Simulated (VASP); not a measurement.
# LaMnO3: magnetic orders, part 4 of 4

Aim: compare collinear orders of LaMnO3. The start is a cell from a database of measured crystal structures.

VASP 6.6.1, plane waves and PAW; the level of theory is named at each step.

Still holding for the runs below: The magnetic state follows from one typed start and may not be the lowest.

So far, largest spin moment in the PAW sphere (μB): step 2 (magnetic order, 10 atoms, start order ferro, PBE, DFT+U, from parallel moments) 3.91; step 3 (magnetic order, 20 atoms, start order antiferro q=(0,0,1/2)) 3.84; step 4 (magnetic order, 10 atoms, start order antiferro) 3.71; step 5 (magnetic order, 20 atoms, start order antiferro q=(1/2,1/2,1/2)) 3.84.

### Step 6. Magnetic order, 20 atoms, start order antiferro q=(0,1/2,1/2)

Level of this step: PBE, DFT+U (Mn d 4 eV), spin-polarised, from moments of both signs; plane waves and PAW (La, Mn_pv, O) (VASP).

INCAR

```
SYSTEM = LaMnO3
PREC = Normal
ENCUT = 480
EDIFF = 1E-06
NELM = 150
ISMEAR = -1
SIGMA = 0.05
LREAL = Auto
ALGO = Normal
GGA = PE
NBANDS = 104
ISPIN = 2
MAGMOM = 0 0 0 0 4.5 -4.5 -4.5 4.5 0 0 0 0 0 0 0 0 0 0 0 0
LDAU = .TRUE.
LDAUTYPE = 2
LDAUL = -1 2 -1
LDAUU = 0 4 0
LDAUJ = 0 0 0
LDAUPRINT = 1
LASPH = .TRUE.
LMAXMIX = 6
AMIX = 0.2
BMIX = 1E-04
AMIX_MAG = 0.8
BMIX_MAG = 1E-04
LORBIT = 11
LWAVE = .FALSE.
LCHARG = .FALSE.
KPAR = 4
```

POSCAR

```
LaMnO3
1.0
    2.7504000000      1.5879441804      4.4253333333
   -5.5008000000      3.1758883608      8.8506666666
   -2.7504000000     -1.5879441804      8.8506666666
La Mn O
4 4 12
Direct
    0.7500000000      0.0000000000      0.7500000000
    0.7500000000      0.5000000000      0.7500000000
    0.2500000000      0.0000000000      0.2500000000
    0.2500000000      0.5000000000      0.2500000000
    0.0000000000      0.0000000000      0.0000000000
    0.0000000000      0.5000000000      0.0000000000
    0.5000000000      0.0000000000      0.5000000000
    0.5000000000      0.5000000000      0.5000000000
    0.8067000000      0.2216500000      0.2500000000
    0.8067000000      0.7216500000      0.2500000000
    0.2500000000      0.0567000000      0.6933000000
    0.2500000000      0.5567000000      0.6933000000
    0.6933000000      0.7216500000      0.8067000000
    0.6933000000      0.2216500000      0.8067000000
    0.1933000000      0.7783500000      0.7500000000
    0.1933000000      0.2783500000      0.7500000000
    0.7500000000      0.9433000000      0.3067000000
    0.7500000000      0.4433000000      0.3067000000
    0.3067000000      0.2783500000      0.1933000000
    0.3067000000      0.7783500000      0.1933000000
```

KPOINTS

```
Automatic mesh
0
Gamma
8 4 8
0 0 0
```

The projector-augmented-wave data sets are La, Mn_pv and O (PBE family, release 64).

The run is started by

```sh
mpirun -np 4 vasp_std
```

Output:

```text
[banner, memory and clock lines left out]
running    4 mpi-ranks, on    1 nodes
[...]
LDA part: xc-table for (Slater+PW92), standard interpolation
|                                                                             |
|           W    W    AA    RRRRR   N    N  II  N    N   GGGG   !!!           |
|           W    W   A  A   R    R  NN   N  II  NN   N  G    G  !!!           |
|           W    W  A    A  R    R  N N  N  II  N N  N  G       !!!           |
|           W WW W  AAAAAA  RRRRR   N  N N  II  N  N N  G  GGG   !            |
|           WW  WW  A    A  R   R   N   NN  II  N   NN  G    G                |
|           W    W  A    A  R    R  N    N  II  N    N   GGGG   !!!           |
|                                                                             |
|     Your reciprocal lattice and k-lattice belong to different lattice       |
|     classes:                                                                |
|                                                                             |
|        The reciprocal lattice is simple monoclinic,                         |
|        whereas your k-lattice is rhombohedral (trigonal).                   |
|                                                                             |
|     Results are often still useful ...                                      |
|                                                                             |

 POSCAR, INCAR and KPOINTS ok, starting setup
[...]
entering main loop
       N       E                     dE             d eps       ncg     rms          rms(c)
DAV:   1     0.260665507918E+04    0.26067E+04   -0.66672E+04 43464   0.245E+03
DAV:   2     0.719140266528E+03   -0.18875E+04   -0.17596E+04 40152   0.667E+02
DAV:   3     0.657994793879E+02   -0.65334E+03   -0.60937E+03 43864   0.302E+02
DAV:   4    -0.146967838004E+03   -0.21277E+03   -0.20264E+03 60136   0.144E+02
[...]
DAV:  22    -0.158601444246E+03   -0.58602E-04   -0.34866E-03 59000   0.152E-01    0.452E-02
DAV:  23    -0.158601504989E+03   -0.60743E-04   -0.41745E-04 56968   0.668E-02    0.422E-02
DAV:  24    -0.158601493842E+03    0.11146E-04   -0.14819E-04 56360   0.512E-02    0.275E-02
 hard stop encountered!  aborting job ...
|                                                                             |
|           W    W    AA    RRRRR   N    N  II  N    N   GGGG   !!!           |
|           W    W   A  A   R    R  NN   N  II  NN   N  G    G  !!!           |
|           W    W  A    A  R    R  N N  N  II  N N  N  G       !!!           |
|           W WW W  AAAAAA  RRRRR   N  N N  II  N  N N  G  GGG   !            |
|           WW  WW  A    A  R   R   N   NN  II  N   NN  G    G                |
|           W    W  A    A  R    R  N    N  II  N    N   GGGG   !!!           |
|                                                                             |
|     The electronic self-consistency was not achieved in the given           |
|     number of steps (NELM). The forces and other quantities evaluated       |
|     might not be reliable so examine the results carefully. If you find     |
|     spurious results, we suggest increasing NELM, if you were close to      |
|     convergence or switching to a different ALGO or adjusting the           |
|     density mixing parameters otherwise.                                    |
|                                                                             |

 soft stop encountered!  aborting job ...
```

Elapsed: 26 min, on 4 MPI ranks of Intel Xeon 6975P-C (Granite Rapids), shared host.

The run was stopped at its time limit, and its numbers are not used.

### Step 7. Summary

This step: collinear magnetic orders, PBE, DFT+U (Mn d 4 eV); plane waves and PAW (VASP 6.6.1).

No new run; the numbers come from the runs before.

This step gave:

| Property | Result |
| --- | --- |
| mean moment in the lowest run | 3.908 μB |

Orders, by row:

| order | signs | energy above the lowest (meV/magnetic atom) | total moment (μB) | mean moment on carriers (μB) | gap on the mesh (eV) | signs at the end, of the atoms given a moment |
| --- | --- | --- | --- | --- | --- | --- |
| ferro | ++ | 0 | 8 | 3.908 | 0 | ++ |
| antiferro q=(0,0,1/2) | +-+- | 135.7 | 0 | 3.841 | 0.187 | +-+- |
| antiferro | +- | 553.5 | 0 | 3.706 | 0 | +- |
| antiferro q=(1/2,1/2,1/2) | +-+- | 133.3 | 0 | 3.842 | 0.2142 | +-+- |

### Step 8. Outcome

| Quantity | Value |
| --- | --- |
| lowest order | fm |
| mean moment in the lowest run | 3.91 μB |

What this shows: The lowest run started as ferro and holds 3.91 μB on average over the atoms that were given a moment; the next state, from antiferro q=(1/2,1/2,1/2), lies 133.3 meV a magnetic atom higher. It ends with the signs ++ and a net moment of 8.00 μB a cell: all moments parallel. The cell was not relaxed for each state; their pressures run from 10.9 to 11.5 GPa, which can move the order. Only these collinear orders were tried, and their comparison leaves spin-orbit coupling out.

[Lines on the potential files, build, host, timing and source positions are cut from VASP's logs without a mark.]

[Logs are printed without paths, hosts, clocks, repeated set-up lines and the standing remarks that a program may print on its own settings, such as how far it seeks lower states.]

[Hosts, paths, dates, database ids (printed as entryN), source tags and the programs' standing remarks are cut or masked in the printed files.]

[Runs that stopped without an error message from VASP are left out.]

[In band tables of VASP the shares of atoms and orbitals are scaled to a sum of 1 inside the atoms' spheres.]
